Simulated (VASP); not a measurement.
# NaNiO2 (C2/m) in VASP: single point with PBEsol

Aim: the single point of NaNiO2 with PBEsol.

Everything below comes from runs of VASP 6.6.1. Logs are shortened: lines on timing, memory, paths and dates and some standing lists are left out, and cuts for length are marked.

## Step 1: The cell of the first run

Symmetry: C2/m, No. 12, monoclinic system. Conventional cell: a = 5.330 Å, b = 2.860 Å, c = 5.590 Å, α = 90.00°, β = 110.50°, γ = 90.00°. Within 3.2 Å of Na (site symmetry 2/m) lie 6 O at 2.29 to 2.34 Å and 6 Na at 2.86 to 3.02 Å and 6 Ni at 3.11 to 3.14 Å. Ni (site symmetry 2/m) has 6 O at 1.95 to 2.17 Å within 2.6 Å. Within 2.9 Å of O (site symmetry m) lie 3 Ni at 1.95 to 2.17 Å and 3 Na at 2.29 to 2.34 Å and 5 O at 2.66 to 2.86 Å.

## Step 2: Single point, PBEsol, collinear spin, antiferromagnetic start

Input file INCAR:

```
ALGO = Normal
EDIFF = 1E-6
ENCUT = 520
GGA = PS
ISIF = 2
ISMEAR = -1
ISPIN = 2
KPAR = 4
LASPH = True
LCHARG = True
LMAXMIX = 4
LORBIT = 11
LREAL = False
LVHAR = True
LWAVE = False
MAGMOM = 0 0 2 -2 0 0 0 0
NBANDS = 43
NELM = 150
PREC = Accurate
SIGMA = 0.05
```

Input file KPOINTS:

```
k-points
0
Gamma
  12 8 7
```

Input file POSCAR:

```
NaNiO2
1.0
   -2.6650000000      1.4300000000      0.0000000000
    2.6650000000      4.2900000000      0.0000000000
   -0.7073407390     -1.4300000000     -5.2359975380
Na Ni O
2 2 4
Direct
    0.0000000000      0.5000000000      0.5000000000
    0.5000000000      0.0000000000      0.5000000000
    0.5000000000      0.5000000000      0.0000000000
    0.0000000000      0.0000000000      0.0000000000
    0.4805000000      0.2415000000      0.2050000000
    0.9805000000      0.7415000000      0.2050000000
    0.5195000000      0.7585000000      0.7950000000
    0.0195000000      0.2585000000      0.7950000000
```

Potentials or basis: VASP PAW PBE potentials, release 64 (Na_pv, Ni, O).

Command:

```bash
$ cat potpaw_PBE.64/Na_pv/POTCAR potpaw_PBE.64/Ni/POTCAR potpaw_PBE.64/O/POTCAR > POTCAR
$ mpirun -np 4 vasp_std > vasp.out
```

OUTCAR:

```text
EDIFF = 1E-6
   ENCUT = 520
   GGA = PS
   ISIF = 2
   ISMEAR = -1
   ISPIN = 2
   LASPH = True
   LORBIT = 11
   LREAL = False
   NELM = 150
   PREC = Accurate

 ion  position               nearest neighbor table
   1  0.000  0.500  0.500-   7 2.29   5 2.29   8 2.29   6 2.29   5 2.34   7 2.34
   2  0.500  0.000  0.500-   8 2.29   6 2.29   7 2.29   5 2.29   8 2.34   6 2.34
   3  0.500  0.500  0.000-   5 1.95   7 1.95   6 1.95   8 1.95   8 2.17   6 2.17   4 2.86   4 2.86
                             4 3.02   4 3.02
   4  0.000  0.000  0.000-   6 1.95   8 1.95   7 1.95   5 1.95   7 2.17   5 2.17   3 2.86   3 2.86
                             3 3.02   3 3.02
   5  0.480  0.242  0.205-   3 1.95   4 1.95   4 2.17   1 2.29   2 2.29   1 2.34
   6  0.980  0.742  0.205-   4 1.95   3 1.95   3 2.17   2 2.29   1 2.29   2 2.34
   7  0.520  0.758  0.795-   3 1.95   4 1.95   4 2.17   1 2.29   2 2.29   1 2.34
   8  0.020  0.258  0.795-   4 1.95   3 1.95   3 2.17   2 2.29   1 2.29   2 2.34

  LATTYP: Found a triclinic cell.
 ALAT       =     5.7200000000
 B/A-ratio  =     0.5287450056
 C/A-ratio  =     0.9569327255
 COS(alpha) =     0.0096551136
 COS(beta)  =     0.2612513851
 COS(gamma) =     0.4728177048

  Lattice vectors:

 A1 = (   0.0000000000,   5.7200000000,   0.0000000000)
 A2 = (  -2.6650000000,   1.4300000000,   0.0000000000)
 A3 = (   0.7073407390,   1.4300000000,   5.2359975380)

Analysis of symmetry for initial positions (statically):
=====================================================================
 Subroutine PRICEL returns following result:

  LATTYP: Found a base centered monoclinic cell.
 ALAT       =     5.3300000000
 B/A-ratio  =     0.5365853659
 C/A-ratio  =     1.0487804878
 COS(beta)  =    -0.3502073812
[... 12 lines left out ...]
 Subroutine GETGRP returns: Found  2 space group operations
 (whereof  2 operations were pure point group operations)
 out of a pool of  2 trial point group operations.

The static configuration has the point symmetry S_2 .

Analysis of symmetry for dynamics (positions and initial velocities):
=====================================================================
 Subroutine PRICEL returns following result:

  LATTYP: Found a base centered monoclinic cell.
 ALAT       =     5.3300000000
 B/A-ratio  =     0.5365853659
 C/A-ratio  =     1.0487804878
 COS(beta)  =    -0.3502073812
[... 12 lines left out ...]
 Subroutine GETGRP returns: Found  2 space group operations
 (whereof  2 operations were pure point group operations)
[... 174 lines left out ...]
 Free energy of the ion-electron system (eV)
  ---------------------------------------------------
  ext. energy  EPLUGINS =         0.00000000
  ---------------------------------------------------
  free energy    TOTEN  =       -44.91545335 eV

  energy without entropy =      -44.89556319  energy(sigma->0) =      -44.90550827

 E-fermi :   4.6421     XC(G=0): -11.4837

 val. band max:        4.6389080414   @ k =   0.1667   0.2500   0.4286
 cond. band min:       4.6489346108   @ k =   0.0833   0.3750   0.2857
 fundamental gap:      0.0100265693
 Fermi energy:         4.6420971457

 spin component 1

 k-point     1 :       0.0000    0.0000    0.0000
  band No.  band energies     occupation
      1     -17.9802      1.00000
      2     -17.8336      1.00000
      3     -17.7013      1.00000
      4     -17.6786      1.00000
      5     -17.6401      1.00000
      6     -17.6298      1.00000
[... 1045 lines left out ...]
     40      16.6372      0.00000
     41      17.7368      0.00000

 [... further k-points ...]

 spin component 2

 k-point     1 :       0.0000    0.0000    0.0000
  band No.  band energies     occupation
      1     -17.9802      1.00000
      2     -17.8336      1.00000
      3     -17.7013      1.00000
      4     -17.6786      1.00000
      5     -17.6401      1.00000
      6     -17.6298      1.00000
[... 1045 lines left out ...]
     40      16.6372      0.00000
     41      17.7368      0.00000

 [... further k-points ...]

 [bands above 41 left out]

------------------------ aborting loop because EDIFF is reached ----------------------------------------

  FORCE on cell =-STRESS in cart. coord.  units (eV):
  Direction    XX          YY          ZZ          XY          YZ          ZX
  --------------------------------------------------------------------------------------
  -------------------------------------------------------------------------------------
  Total       -2.2599988     -3.3226011     -3.8798790     -0.0219175      0.0054138     -0.7939286
  in kB      -45.3655433    -66.6954343    -77.8818203     -0.4399559      0.1086717    -15.9367348
  external PRESSURE =     -63.3142660 kB  Pullay stress =       0.0000000 kB

 VOLUME and BASIS-vectors are now :
 -----------------------------------------------------------------------------
  energy-cutoff  :      520.00
  volume of cell :       79.82
      direct lattice vectors                 reciprocal lattice vectors
    -2.665000000  1.430000000  0.000000000    -0.281425891  0.174825175 -0.009728042
     2.665000000  4.290000000  0.000000000     0.093808630  0.174825175 -0.060419178
    -0.707340739 -1.430000000 -5.235997538     0.000000000  0.000000000 -0.190985575

 POSITION                                       TOTAL-FORCE (eV/Angst)
 -----------------------------------------------------------------------------------
      0.97883      1.43000     -2.61800         0.000000     -0.000000     -0.000000
     -1.68617      0.00000     -2.61800         0.000000     -0.000000     -0.000000
      0.00000      2.86000      0.00000         0.000000     -0.000000      0.000000
      0.00000      0.00000      0.00000         0.000000     -0.000000      0.000000
     -0.78194      1.43000     -1.07338         0.276202     -0.008555      1.155201
     -0.78194      4.29000     -1.07338         0.276202     -0.008555      1.155201
      0.07460      2.86000     -4.16262        -0.276202      0.008555     -1.155201
      0.07460     -0.00000     -4.16262        -0.276202      0.008555     -1.155201
 -----------------------------------------------------------------------------------
    total drift:                               -0.000000     -0.000000     -0.000000

  FREE ENERGIE OF THE ION-ELECTRON SYSTEM (eV)
  ---------------------------------------------------
  free  energy   TOTEN  =       -44.9154533508 eV

  energy  without entropy=      -44.8955631919  energy(sigma->0) =      -44.90550827

 total charge

# of ion       s       p       d       tot
------------------------------------------
    1        0.072   6.013   0.000   6.086
    2        0.072   6.013   0.000   6.086
    3        0.409   0.553   8.172   9.135
    4        0.409   0.553   8.172   9.135
    5        1.561   3.371   0.000   4.932
    6        1.561   3.371   0.000   4.932
    7        1.561   3.371   0.000   4.932
    8        1.561   3.371   0.000   4.932
--------------------------------------------------
tot          7.205  26.618  16.345  50.168

 magnetization (x)

# of ion       s       p       d       tot
------------------------------------------
    1       -0.004  -0.002   0.000  -0.006
    2        0.004   0.002   0.000   0.006
    3        0.004  -0.001   0.708   0.711
    4       -0.004   0.001  -0.708  -0.711
    5       -0.006  -0.100   0.000  -0.106
    6        0.006   0.100   0.000   0.106
    7       -0.006  -0.100   0.000  -0.106
    8        0.006   0.100   0.000   0.106
--------------------------------------------------
tot          0.000   0.000   0.000   0.000
```

stdout:

```text
POSCAR found type information on POSCAR NaNiO
 POSCAR found :  3 types and       8 ions
 scaLAPACK will be used
 -----------------------------------------------------------------------------
|                                                                             |
|                                                                             |
|     You enforced a specific xc type in the INCAR file but a different       |
|     I HOPE YOU KNOW WHAT YOU ARE DOING!                                     |
|                                                                             |
 -----------------------------------------------------------------------------

 LDA part: xc-table for (Slater+PW92), standard interpolation
 POSCAR, INCAR and KPOINTS ok, starting setup
 FFT: planning ... GRIDC
 FFT: planning ... GRID_SOFT
 FFT: planning ... GRID
 WAVECAR not read
 entering main loop
```

It took 4.4 min on 4 MPI ranks of Intel Xeon 6975P-C (Granite Rapids), shared host; peak memory 1.4 GiB.

Results:

| Quantity | Value |
| --- | --- |
| Free energy | -44.9155 eV |
| Pressure | -6.3 GPa |
| Largest force | 1.188 eV/Å |
| Band gap on the k mesh | zero (filled and empty bands overlap) |
| Net moment | 0.00 μB per cell |
| Site moments | Na -0.01, +0.01; Ni +0.71, -0.71; O -0.11, +0.11 (each value once) μB |
| Valence electrons inside the program's atomic spheres | Na 6.09; Ni 9.13; O 4.93 |

Forces in eV/Å, atoms in the order of the input:
```
Na   0.000  0.000  0.000
Na   0.000  0.000  0.000
Ni   0.000  0.000  0.000
Ni   0.000  0.000  0.000
O    0.276 -0.009  1.155
O    0.276 -0.009  1.155
O   -0.276  0.009 -1.155
O   -0.276  0.009 -1.155
```

Stress tensor (GPa, compression positive):
```
-4.54 -0.04 -1.59
-0.04 -6.67  0.01
-1.59  0.01 -7.79
```

Caveat: the cell stands under tension; the PAW data sets were made with another functional, which shifts forces and pressure a little; semilocal functionals often make such compounds metallic where correlation or magnetic order opens a gap, which also shifts bond lengths. With open d or f shells a metallic result of PBEsol can be an artefact of self-interaction; +U or a hybrid may open a gap.
